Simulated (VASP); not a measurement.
Here is a VASP 6.6.1 calculation.

Contents of POSCAR:

```
SrMg2Bi2
1.0
    4.7311197639      0.0000000000      0.0000000000
   -2.3655603717      4.0972697560      0.0000000000
    0.0000000000      0.0000000000      7.8199261922
Sr Mg Bi
1 2 2
Direct
    0.0000000000      0.0000000000      0.0000000000
    0.6666666667      0.3333333333      0.3750440000
    0.3333333333      0.6666666667      0.6249560000
    0.6666666667      0.3333333333      0.7467350000
    0.3333333333      0.6666666667      0.2532650000
```

Contents of INCAR.step1:

```
SYSTEM = SrMg2Bi2
PREC = Accurate
ENCUT = 520
ISMEAR = -1
SIGMA = 0.1
LREAL = .False.
LASPH = .True.
NELM = 80
NBANDS = 30
GGA = PE
ALGO = Normal
EDIFF = 1E-4
LWAVE = .True.
LCHARG = .False.
```

INCAR.step2

```
SYSTEM = SrMg2Bi2
PREC = Accurate
ENCUT = 520
EDIFF = 1E-6
ISMEAR = -1
SIGMA = 0.1
LREAL = .False.
LASPH = .True.
NELM = 80
ALGO = Normal
ISIF = 2
LWAVE = .False.
LCHARG = .True.
METAGGA = R2SCAN
LMIXTAU = .True.
LELF = .True.
LVHAR = .True.
NBANDS = 30
ISTART = 1
```

KPOINTS

```
regular mesh
0
Gamma
  6 6 3
  0 0 0
```

Potentials or basis: VASP PAW PBE potentials, release 64 (Sr_sv, Mg, Bi_d).

The run is started by

```sh
$ cat potpaw_PBE.64/Sr_sv/POTCAR potpaw_PBE.64/Mg/POTCAR potpaw_PBE.64/Bi_d/POTCAR > POTCAR
$ cp INCAR.step1 INCAR
$ mpirun -np 1 vasp_std > vasp.out
$ cp INCAR.step2 INCAR
$ mpirun -np 1 vasp_std > vasp.out
```

Problem. Estimate the pressure.

Solution. 2.3 GPa.

Problem. What does it give for the largest force?

Solution. 0.046 eV/Å.

Problem. Predict the band gap on the k mesh.

Solution. 1.19 eV (least direct gap 1.34 eV).

Forces in eV/Å, atoms in the order of the input:
```
Sr   0.000  0.000  0.000
Mg   0.000  0.000 -0.037
Mg   0.000  0.000  0.037
Bi   0.000  0.000  0.046
Bi   0.000  0.000 -0.046
```

Caveat: the PAW data sets were made with another functional, which shifts forces and pressure a little; spin-orbit coupling is left out, which moves the levels of the heavy elements. A k mesh can miss the band edges.

The r2SCAN single point behind this (5 atoms in its input) took 7.9 min on one MPI rank of Intel Xeon 8259CL. The host was shared, so the time is rough.
